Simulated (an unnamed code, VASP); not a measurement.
This is a calculation of ReSbN for the unnamed code.

input.yaml

```yaml
crystal:
  lattice:
    - [3.4548529538, 0.0, 0.0]
    - [0.0, 3.4548529538, 0.0]
    - [0.0, 0.0, 8.649533473]
  atoms:
    - { symbol: Re, position: [0.0, 0.5, 0.873241] }
    - { symbol: Re, position: [0.5, 0.0, 0.126759] }
    - { symbol: Sb, position: [0.0, 0.5, 0.333458] }
    - { symbol: Sb, position: [0.5, 0.0, 0.666542] }
    - { symbol: "N", position: [0.0, 0.0, 0.0] }
    - { symbol: "N", position: [0.5, 0.5, 0.0] }
hamiltonian:
  xc: pbe
  pseudopotentials: { kind: paw }
kpoints:
  mp_grid: { grid: [8, 8, 3] }
scf:
  occupations: { method: fermi_dirac, width: 0.05 }
output:
  forces: true
  stress: true
  eigenvalues: true
```

Potentials or basis: unnamed-code PAW.

Run with:

```bash
$ dft run input.yaml --threads 2 --pin off --max-ram 5120MiB --backend cpu --events-out ev --progress --plain --runs-dir out
```

Q: Translate it to VASP 6.6.1. Potentials there: VASP PAW PBE potentials, release 64 (Re, Sb, N).

A: As run (the cutoff follows the program's own potentials):

The input INCAR:

```
SYSTEM = ReSbN
PREC     = Accurate       ! precision mode
ENCUT    = 520            ! plane-wave cutoff, eV
EDIFF    = 1E-7           ! SCF threshold, eV
ISMEAR   = -1             ! smearing method
SIGMA    = 0.05           ! smearing width, eV
LREAL    = .FALSE.        ! projectors in reciprocal space
LASPH    = .TRUE.         ! aspherical terms in the spheres
NELM     = 80             ! most SCF steps
ALGO     = Normal         ! electronic algorithm
ISIF     = 2              ! what is computed and relaxed
LWAVE    = .FALSE.        ! write WAVECAR
LCHARG   = .FALSE.        ! write CHGCAR
GGA      = PE             ! functional
NBANDS   = 26             ! bands
```

KPOINTS

```
Automatic mesh
0
G
  8 8 3
  0 0 0
```

Contents of POSCAR:

```
ReSbN
1.0
    3.4548529538      0.0000000000      0.0000000000
    0.0000000000      3.4548529538      0.0000000000
    0.0000000000      0.0000000000      8.6495334730
Re Sb N
2 2 2
Direct
    0.0000000000      0.5000000000      0.8732410000
    0.5000000000      0.0000000000      0.1267590000
    0.0000000000      0.5000000000      0.3334580000
    0.5000000000      0.0000000000      0.6665420000
    0.0000000000      0.0000000000      0.0000000000
    0.5000000000      0.5000000000      0.0000000000
```

Potentials or basis: VASP PAW PBE potentials, release 64 (Re, Sb, N).

Command:

```bash
$ cat potpaw_PBE.64/Re/POTCAR potpaw_PBE.64/Sb/POTCAR potpaw_PBE.64/N/POTCAR > POTCAR
$ mpirun -np 1 vasp_std > vasp.out
```

Both were run:

|  | VASP | unnamed code | unnamed code less VASP |
| --- | --- | --- | --- |
| gap on the k mesh at the Fermi level (eV) | none | none | - |
| pressure (GPa) | -3.4 | -4.6 | -1.15 |
| largest component of the traceless stress (GPa) | 0.89 | 0.99 | +0.105 |
| rms of the force components (eV/Å) | 0.138 | 0.238 | +0.0999 |

Atom by atom the forces differ by 0.106 eV/Å (rms over components). A gap of «none» marks a metal or a gap that the smearing closes. With one functional, cell and mesh, what is left measures potentials, basis and numerics. The two sets of potentials don't hold the same shells in valence.

Caveats: this functional lacks dispersion, which binds the layers, so the pressure and a relaxed spacing across them are unreliable. Spin-orbit coupling is left out, which matters for the levels of Re, Sb.

Run times:

- unnamed code: 7.1 s of wall time on 2 threads of an Intel Xeon at 2.5 GHz (Skylake/Cascade Lake), started by `dft run input.yaml --threads 2 --pin off --max-ram 5120MiB --backend cpu --events-out ev --progress --plain --runs-dir out`.

Each time is that of a single run on a host shared with other jobs, which can slow it. A run may also have computed things that aren't shown. The unnamed code was a development build.
